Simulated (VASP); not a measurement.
# Rh (Fm-3m) in VASP: notebook

Runs on Rh. Level: r2SCAN. Tasks: single point, relaxation of cell and atoms.

Program: VASP 6.6.1. These are calculated values, not measurements. Logs are shortened: lines on timing, memory, paths and dates and some standing lists are left out, and cuts for length are marked.

## (1) The cell of the first run

It takes space group Fm-3m (No. 225, cubic). The conventional cell has a = 3.799 Å, b = 3.799 Å, c = 3.799 Å, α = 90.00°, β = 90.00°, γ = 90.00°. Within 3.5 Å of Rh (site symmetry m-3m) lie 12 Rh at 2.69 Å.

## (2) Single point, r2SCAN

POSCAR

```
Rh
1.0
    0.0000000000      1.8997069966      1.8997069966
    1.8997069966      0.0000000000      1.8997069966
    1.8997069966      1.8997069966      0.0000000000
Rh
1
Direct
    0.0000000000      0.0000000000      0.0000000000
```

INCAR.step1

```
SYSTEM = Rh
  PREC = Accurate
  ENCUT = 520
  ISMEAR = 1
  SIGMA = 0.2
  LREAL = .FALSE.
  LASPH = .TRUE.
  NELM = 100
  NBANDS = 14
  GGA = PE
  ALGO = Normal
  EDIFF = 1E-4
  LWAVE = .TRUE.
  LCHARG = .FALSE.
```

INCAR.step2

```
SYSTEM = Rh
  PREC = Accurate
  ENCUT = 520
  EDIFF = 1E-7
  ISMEAR = 1
  SIGMA = 0.2
  LREAL = .FALSE.
  LASPH = .TRUE.
  NELM = 100
  ALGO = Normal
  ISIF = 2
  LWAVE = .FALSE.
  LCHARG = .TRUE.
  METAGGA = R2SCAN
  LMIXTAU = .TRUE.
  LELF = .TRUE.
  LVHAR = .TRUE.
  NBANDS = 14
  ISTART = 1
```

KPOINTS

```
Automatic mesh
0
G
  24 24 24
  0 0 0
```

Potentials or basis: VASP PAW PBE potentials, release 64 (Rh_pv).

Launch:

```
> cat potpaw_PBE.64/Rh_pv/POTCAR > POTCAR
> cp INCAR.step1 INCAR
> mpirun -np 1 vasp_std > vasp.out
> cp INCAR.step2 INCAR
> mpirun -np 1 vasp_std > vasp.out
```

OUTCAR:

```text
SYSTEM = Rh
   PREC = Accurate
   ENCUT = 520
   EDIFF = 1E-7
   ISMEAR = 1
   LREAL = .FALSE.
   LASPH = .TRUE.
   NELM = 100
   ISIF = 2
   METAGGA = R2SCAN
   ISTART = 1

 ion  position               nearest neighbor table
   1  0.000  0.000  0.000-

  LATTYP: Found a face centered cubic cell.
 ALAT       =     3.7994139932

  Lattice vectors:

 A1 = (   0.0000000000,   1.8997069966,   1.8997069966)
 A2 = (   1.8997069966,   0.0000000000,   1.8997069966)
 A3 = (   1.8997069966,   1.8997069966,   0.0000000000)

Analysis of symmetry for initial positions (statically):
=====================================================================
 Subroutine PRICEL returns:
 Original cell was already a primitive cell.

 Routine SETGRP: Setting up the symmetry group for a
 face centered cubic supercell.

 Subroutine GETGRP returns: Found 48 space group operations
 (whereof 48 operations were pure point group operations)
 out of a pool of 48 trial point group operations.

The static configuration has the point symmetry O_h .

Analysis of symmetry for dynamics (positions and initial velocities):
=====================================================================
 Subroutine PRICEL returns:
 Original cell was already a primitive cell.

 Routine SETGRP: Setting up the symmetry group for a
 face centered cubic supercell.

 Subroutine GETGRP returns: Found 48 space group operations
 (whereof 48 operations were pure point group operations)
 out of a pool of 48 trial point group operations.

The dynamic configuration has the point symmetry O_h .

 Subroutine INISYM returns: Found 48 space group operations
 (whereof 48 operations are pure point group operations),
 and found     1 'primitive' translations

----------------------------------------------------------------------------------------

                                     Primitive cell

  volume of cell :      13.7117

  direct lattice vectors                    reciprocal lattice vectors
     0.000000000  1.899706997  1.899706997    -0.263198483  0.263198483  0.263198483
     1.899706997  0.000000000  1.899706997     0.263198483 -0.263198483  0.263198483
     1.899706997  1.899706997  0.000000000     0.263198483  0.263198483 -0.263198483

  length of vectors
     2.686591399  2.686591399  2.686591399     0.455873145  0.455873145  0.455873145

  position of ions in fractional coordinates (direct lattice)
     0.000000000  0.000000000  0.000000000

  ion indices of the primitive-cell ions
   primitive index   ion index
                 1           1

----------------------------------------------------------------------------------------

 KPOINTS: Automatic mesh

Automatic generation of k-mesh.
 Grid dimensions read from file:
 generate k-points for:   24   24   24

 Generating k-lattice:

  Cartesian coordinates                     Fractional coordinates (reciprocal lattice)
    -0.010966603  0.010966603  0.010966603     0.041666667  0.000000000  0.000000000
     0.010966603 -0.010966603  0.010966603     0.000000000  0.041666667  0.000000000
     0.010966603  0.010966603 -0.010966603     0.000000000  0.000000000  0.041666667

  Length of vectors
     0.018994714  0.018994714  0.018994714

  Shift w.r.t. Gamma in fractional coordinates (k-lattice)
     0.000000000  0.000000000  0.000000000

 Subroutine IBZKPT returns following result:
 ===========================================

 Found    413 irreducible k-points:

 Following reciprocal coordinates:
            Coordinates               Weight
  0.000000  0.000000  0.000000      1.000000
  0.041667  0.000000  0.000000      8.000000
  0.083333  0.000000  0.000000      8.000000
  0.125000  0.000000  0.000000      8.000000
  0.166667  0.000000  0.000000      8.000000
  0.208333  0.000000  0.000000      8.000000
[... 16 lines left out ...]
  0.416667  0.041667  0.000000     24.000000
  0.458333  0.041667  0.000000     24.000000
 [... further k-points ...]
   k-points           NKPTS =    413   k-points in BZ     NKDIM =    413   number of bands    NBANDS=     14
   number of dos      NEDOS =    301   number of ions     NIONS =      1
   total plane-waves  NPLWV =   8000
   dimension x,y,z NGX =    20 NGY =   20 NGZ =   20
   dimension x,y,z NGXF=    40 NGYF=   40 NGZF=   40
   ions per type =               1
   NGX,Y,Z   is equivalent  to a cutoff of  12.38, 12.38, 12.38 a.u.
   NGXF,Y,Z  is equivalent  to a cutoff of  24.75, 24.75, 24.75 a.u.
 SYSTEM =  Rh
   PREC   = accura    normal or accurate (medium, high low for compatibility)
   ISTART =      1    job   : 0-new  1-cont  2-samecut
   ICHARG =      0    charge: 1-file 2-atom 10-const
   ISPIN  =      1    spin polarized calculation?
   LNONCOLLINEAR =      F non collinear calculations
   LSORBIT =      F    spin-orbit coupling
   LASPH  =      T    aspherical Exc in radial PAW
   ENCUT  =  520.0 eV  38.22 Ry    6.18 a.u.   5.00  5.00  5.00*2*pi/ulx,y,z
   NELM   =    100;   NELMIN=  2; NELMDL=  0     # of ELM steps
   EDIFF  = 0.1E-06   stopping-criterion for ELM
   LREAL  =      F    real-space projection
   EDIFFG = 0.1E-05   stopping-criterion for IOM
   NSW    =      0    number of steps for IOM
   IBRION =     -1    ionic relax: 0-MD 1-quasi-New 2-CG
   NFREE  =      0    steps in history (QN), initial steepest desc. (CG)
   ISIF   =      2    stress and relaxation
   ISYM   =      2    0-nonsym 1-usesym 2-fastsym
   POTIM  = 0.5000    time-step for ionic-motion
   TEBEG  =    0.0;   TEEND  =   0.0 temperature during run
   PSTRESS=    0.0 pullay stress
   NELECT =      15.0000    total number of electrons
   NUPDOWN=      -1.0000    fix difference up-down
   EMIN   =  10.00;   EMAX   =-10.00  energy-range for DOS
   EFERMI =   0.00;   METHOD = LEGACY
   ISMEAR =     1;   SIGMA  =   0.20  broadening in eV -4-tet -1-fermi 0-gaus
   EFERMI_NEDOS =   21; number of points for ismear=-14 and -15
   IALGO  =     38    algorithm
   IMIX   =      4    mixing-type and parameters
     AMIX     =   0.40;   BMIX     =  1.00
     AMIX_MAG =   1.60;   BMIX_MAG =  1.00
  volume/ion in A,a.u.               =      13.71        92.53
  Fermi-wavevector in a.u.,A,eV,Ry     =   1.686845  3.187676 38.714665  2.845448
  Thomas-Fermi vector in A             =   2.769437
   LORBIT       =      0    0 simple, 1 ext, 2 COOP (PROOUT), +10 PAW based schemes
   METAGGA = R2SCAN    functional components
   LHFCALC =     F    Hartree Fock is set to
   AEXX    =    0.0000 exact exchange contribution
   IVDW    =     0    specifies the selected vdW correction
   LEPSILON=     F    determine dielectric tensor
   LRPA    =     F    only Hartree local field effects (RPA)
 non-spin polarized calculation
 Methfessel and Paxton  Order N= 1 SIGMA  =   0.20
  energy-cutoff  :      520.00
  volume of cell :       13.71
 maximum number of plane-waves:       380
   NGX =  9   NGY =  9   NGZ =  9

 number of electron      15.0000007 magnetization

 Free energy of the ion-electron system (eV)
  ---------------------------------------------------
  ext. energy  EPLUGINS =         0.00000000
  ---------------------------------------------------
  free energy    TOTEN  =       -24.13704165 eV

  energy without entropy =      -24.13831283  energy(sigma->0) =      -24.13746538

 E-fermi :  11.7809     XC(G=0): -15.2270

 val. band max:       11.7807395733   @ k =   0.4167   0.0833   0.0417
 cond. band min:      11.7849273620   @ k =  -0.4583   0.4583   0.0417
 fundamental gap:      0.0041877887
 Fermi energy:        11.7809292467

 k-point     1 :       0.0000    0.0000    0.0000
  band No.  band energies     occupation
      1     -36.0136      2.00000
      2     -36.0136      2.00000
      3     -36.0136      2.00000
      4       3.5815      2.00000
      5       8.5954      2.00000
      6       8.5954      2.00000
      7       8.5954      2.00000
      8      10.7044      2.00000
      9      10.7044      2.00000
     10      28.4970      0.00000
     11      29.1577      0.00000
     12      34.2652      0.00000
     13      34.2652      0.00000
     14      34.2652      0.00000

 k-point     2 :       0.0417    0.0000    0.0000
  band No.  band energies     occupation
      1     -36.0276      2.00000
      2     -36.0155      2.00000
      3     -36.0155      2.00000
      4       3.6554      2.00000
      5       8.5620      2.00000
      6       8.6246      2.00000
      7       8.6246      2.00000
      8      10.6879      2.00000
      9      10.6879      2.00000
     10      28.6040      0.00000
     11      29.1578      0.00000
     12      33.8381      0.00000
     13      34.3716      0.00000
     14      34.3716      0.00000

 k-point     3 :       0.0833    0.0000    0.0000
  band No.  band energies     occupation
      1     -36.0687      2.00000
      2     -36.0210      2.00000
      3     -36.0210      2.00000
      4       3.8719      2.00000
      5       8.4711      2.00000
      6       8.7058      2.00000
      7       8.7058      2.00000
      8      10.6461      2.00000
      9      10.6461      2.00000
     10      28.9055      0.00000
     11      29.1572      0.00000
     12      32.8380      0.00000
     13      34.6846      0.00000
     14      34.6846      0.00000

 k-point     4 :       0.1250    0.0000    0.0000
  band No.  band energies     occupation
      1     -36.1336      2.00000
      2     -36.0298      2.00000
      3     -36.0298      2.00000
      4       4.2128      2.00000
      5       8.3514      2.00000
      6       8.8186      2.00000
      7       8.8186      2.00000
      8      10.6034      2.00000
      9      10.6034      2.00000
     10      29.1568      0.00000
     11      29.3382      0.00000
     12      31.6273      0.00000
     13      35.1868      0.00000
     14      35.1868      0.00000

 k-point     5 :       0.1667    0.0000    0.0000
  band No.  band energies     occupation
      1     -36.2177      2.00000
      2     -36.0412      2.00000
      3     -36.0412      2.00000
      4       4.6399      2.00000
      5       8.2544      2.00000
      6       8.9254      2.00000
      7       8.9254      2.00000
      8      10.6022      2.00000
      9      10.6022      2.00000
     10      29.1565      0.00000
     11      29.7434      0.00000
[... 276 lines left out ...]
 k-point    22 :       0.3750    0.0417    0.0000
  band No.  band energies     occupation
      1     -36.6676      2.00000
      2     -36.1135      2.00000
      3     -36.1054      2.00000
      4       5.6369      2.00000
      5       8.6270      2.00000
      6       8.7471      2.00000
      7      10.1303      2.00000
      8      11.8937      0.19382
      9      11.9175      0.09265
     10      23.9376      0.00000
     11      29.0124      0.00000
     12      29.1576      0.00000
     13      35.0465      0.00000
     14      36.0140      0.00000

 k-point    23 :       0.4167    0.0417    0.0000
  band No.  band energies     occupation
      1     -36.7348      2.00000
      2     -36.1212      2.00000
      3     -36.1171      2.00000
      4       5.5672      2.00000
      5       8.5264      2.00000
      6       8.6470      2.00000
      7      10.8684      2.00000
      8      12.1701     -0.01898
      9      12.4466     -0.00003
     10      22.5969      0.00000
     11      28.5824      0.00000
     12      29.1575      0.00000
     13      34.4446      0.00000
     14      35.0725      0.00000

 k-point    24 :       0.4583    0.0417    0.0000
  band No.  band energies     occupation
      1     -36.7804      2.00000
      2     -36.1260      2.00000
      3     -36.1256      2.00000
      4       5.5074      2.00000
      5       8.4591      2.00000
      6       8.5725      2.00000
      7      11.4009      2.02178
      8      12.3316     -0.00069
      9      13.0131     -0.00000
     10      21.5110      0.00000
     11      28.2907      0.00000
     12      29.1575      0.00000
     13      34.0690      0.00000
     14      34.3611      0.00000

 [... further k-points ...]

------------------------ aborting loop because EDIFF is reached ----------------------------------------

  FORCE on cell =-STRESS in cart. coord.  units (eV):
  Direction    XX          YY          ZZ          XY          YZ          ZX
  --------------------------------------------------------------------------------------
  -------------------------------------------------------------------------------------
  Total        0.1050192      0.1050192      0.1050192      0.0000000      0.0000000      0.0000000
  in kB       12.2712653     12.2712653     12.2712653      0.0000000      0.0000000      0.0000000
  external PRESSURE =      12.2712653 kB  Pullay stress =       0.0000000 kB

 VOLUME and BASIS-vectors are now :
 -----------------------------------------------------------------------------
  energy-cutoff  :      520.00
  volume of cell :       13.71
      direct lattice vectors                 reciprocal lattice vectors
     0.000000000  1.899706997  1.899706997    -0.263198483  0.263198483  0.263198483
     1.899706997  0.000000000  1.899706997     0.263198483 -0.263198483  0.263198483
     1.899706997  1.899706997  0.000000000     0.263198483  0.263198483 -0.263198483

 POSITION                                       TOTAL-FORCE (eV/Angst)
 -----------------------------------------------------------------------------------
      0.00000      0.00000      0.00000        -0.000000      0.000000     -0.000000
 -----------------------------------------------------------------------------------
    total drift:                               -0.000000     -0.000000     -0.000000

  FREE ENERGIE OF THE ION-ELECTRON SYSTEM (eV)
  ---------------------------------------------------
  free  energy   TOTEN  =       -24.1370416546 eV

  energy  without entropy=      -24.1383128293  energy(sigma->0) =      -24.13746538
```

Run time: 2.5 min. Hardware: 1 thread of AMD EPYC 9R45 (Zen 5), shared host; peak memory 0.16 GiB.

What came out:

```
Free energy            : -24.1370 eV
Pressure               : 1.2 GPa
Band gap on the k mesh : zero (an odd number of electrons rules out a gap without spin polarisation)
```

Caveat: an empty level that is flat over the whole mesh marks a ghost state of the potentials, not a band; the PAW data sets were made with another functional, which shifts forces and pressure a little.

## (3) Relaxation of cell and atoms, r2SCAN

This run uses another cell than the first one, of 13.50 Å³/atom.

POSCAR

```
Rh
1.0
    0.0000000000      1.8900174617      1.8900174617
    1.8900174617      0.0000000000      1.8900174617
    1.8900174617      1.8900174617      0.0000000000
Rh
1
Direct
    0.0000000000      0.0000000000      0.0000000000
```

INCAR.step1

```
SYSTEM = Rh
PREC     = Accurate       ! precision mode
ENCUT    = 600            ! plane-wave cutoff, eV
ISMEAR   = 1              ! smearing method
SIGMA    = 0.2            ! smearing width, eV
LREAL    = .False.        ! projectors in reciprocal space
LASPH    = .True.         ! aspherical terms in the spheres
NELM     = 60             ! most SCF steps
GGA      = PE             ! functional
ALGO     = Normal         ! electronic algorithm
EDIFF    = 1E-4           ! SCF threshold, eV
LWAVE    = .True.         ! write WAVECAR
LCHARG   = .False.        ! write CHGCAR
```

INCAR.step2

```
SYSTEM = Rh
PREC     = Accurate       ! precision mode
ENCUT    = 600            ! plane-wave cutoff, eV
EDIFF    = 1E-6           ! SCF threshold, eV
ISMEAR   = 1              ! smearing method
SIGMA    = 0.2            ! smearing width, eV
LREAL    = .False.        ! projectors in reciprocal space
LASPH    = .True.         ! aspherical terms in the spheres
NELM     = 60             ! most SCF steps
ALGO     = Normal         ! electronic algorithm
ISIF     = 3              ! what is computed and relaxed
LWAVE    = .False.        ! write WAVECAR
LCHARG   = .False.        ! write CHGCAR
METAGGA  = R2SCAN         ! meta-GGA
LMIXTAU  = .True.       
IBRION   = 2              ! ionic algorithm
NSW      = 80             ! ionic steps
EDIFFG   = -0.001         ! ionic threshold
ISTART   = 1
```

KPOINTS

```
Automatic mesh
0
Gamma
  24 24 24
  0 0 0
```

Potentials or basis: VASP PAW PBE potentials, release 64 (Rh_pv).

Launch:

```
> cat potpaw_PBE.64/Rh_pv/POTCAR > POTCAR
> cp INCAR.step1 INCAR
> mpirun -np 1 vasp_std > vasp.out
> cp INCAR.step2 INCAR
> mpirun -np 1 vasp_std > vasp.out
```

It took 11 min on 1 thread of AMD EPYC 9R45 (Zen 5), shared host; peak memory 0.19 GiB.

It converged, with:

```yaml
Free_energy: -24.1361 eV
Relaxed_volume: 13.77 Å³/atom
Relaxed_cell: a = 2.690 Å, b = 2.690 Å, c = 2.690 Å, α = 60.00°, β = 60.00°, γ = 60.00°
Space_group_after_relaxing_to_0.1_Å: Fm-3m (No. 225)
Energy_gained_by_relaxing: 4.6 meV/atom
Ionic_steps: 8
Pressure_after_relaxing: 0.0 GPa
Band_gap_on_the_k_mesh: zero (an odd number of electrons rules out a gap without spin polarisation)
```

Step by step:
```csv
step,energy change (eV),largest force (eV/Å),pressure (GPa),volume (Å³)
1,0.0000,0.0000,5.71,13.50
2,0.0238,0.0000,-12.29,14.47
3,-0.0046,0.0000,-0.07,13.77
4,-0.0046,0.0000,0.21,13.76
5,-0.0046,0.0000,0.04,13.77
6,-0.0046,0.0000,0.03,13.77
7,-0.0046,0.0000,0.02,13.77
8,-0.0046,0.0000,0.00,13.77
```

Final structure:
```yaml
crystal:
  lattice:
    - [0.00000, 1.90230, 1.90230]
    - [1.90230, 0.00000, 1.90230]
    - [1.90230, 1.90230, 0.00000]
  atoms:
    - { symbol: Rh, position: [0.00000, 0.00000, 0.00000] }
```

Levels at points of the mesh, in eV from the Fermi level:
```csv
k point,band 5,band 6,band 7,band 8,band 9,band 10
"(0.00, 0.00, 0.00)",-3.17,-3.17,-3.17,-1.07,-1.07,16.72
"(0.50, 0.00, 0.00)",-3.28,-3.28,0.59,0.59,0.91,9.07
"(0.50, 0.50, 0.00)",-6.16,0.51,1.04,1.04,3.48,12.86
```

Caveat: the PAW data sets were made with another functional, which shifts forces and pressure a little.
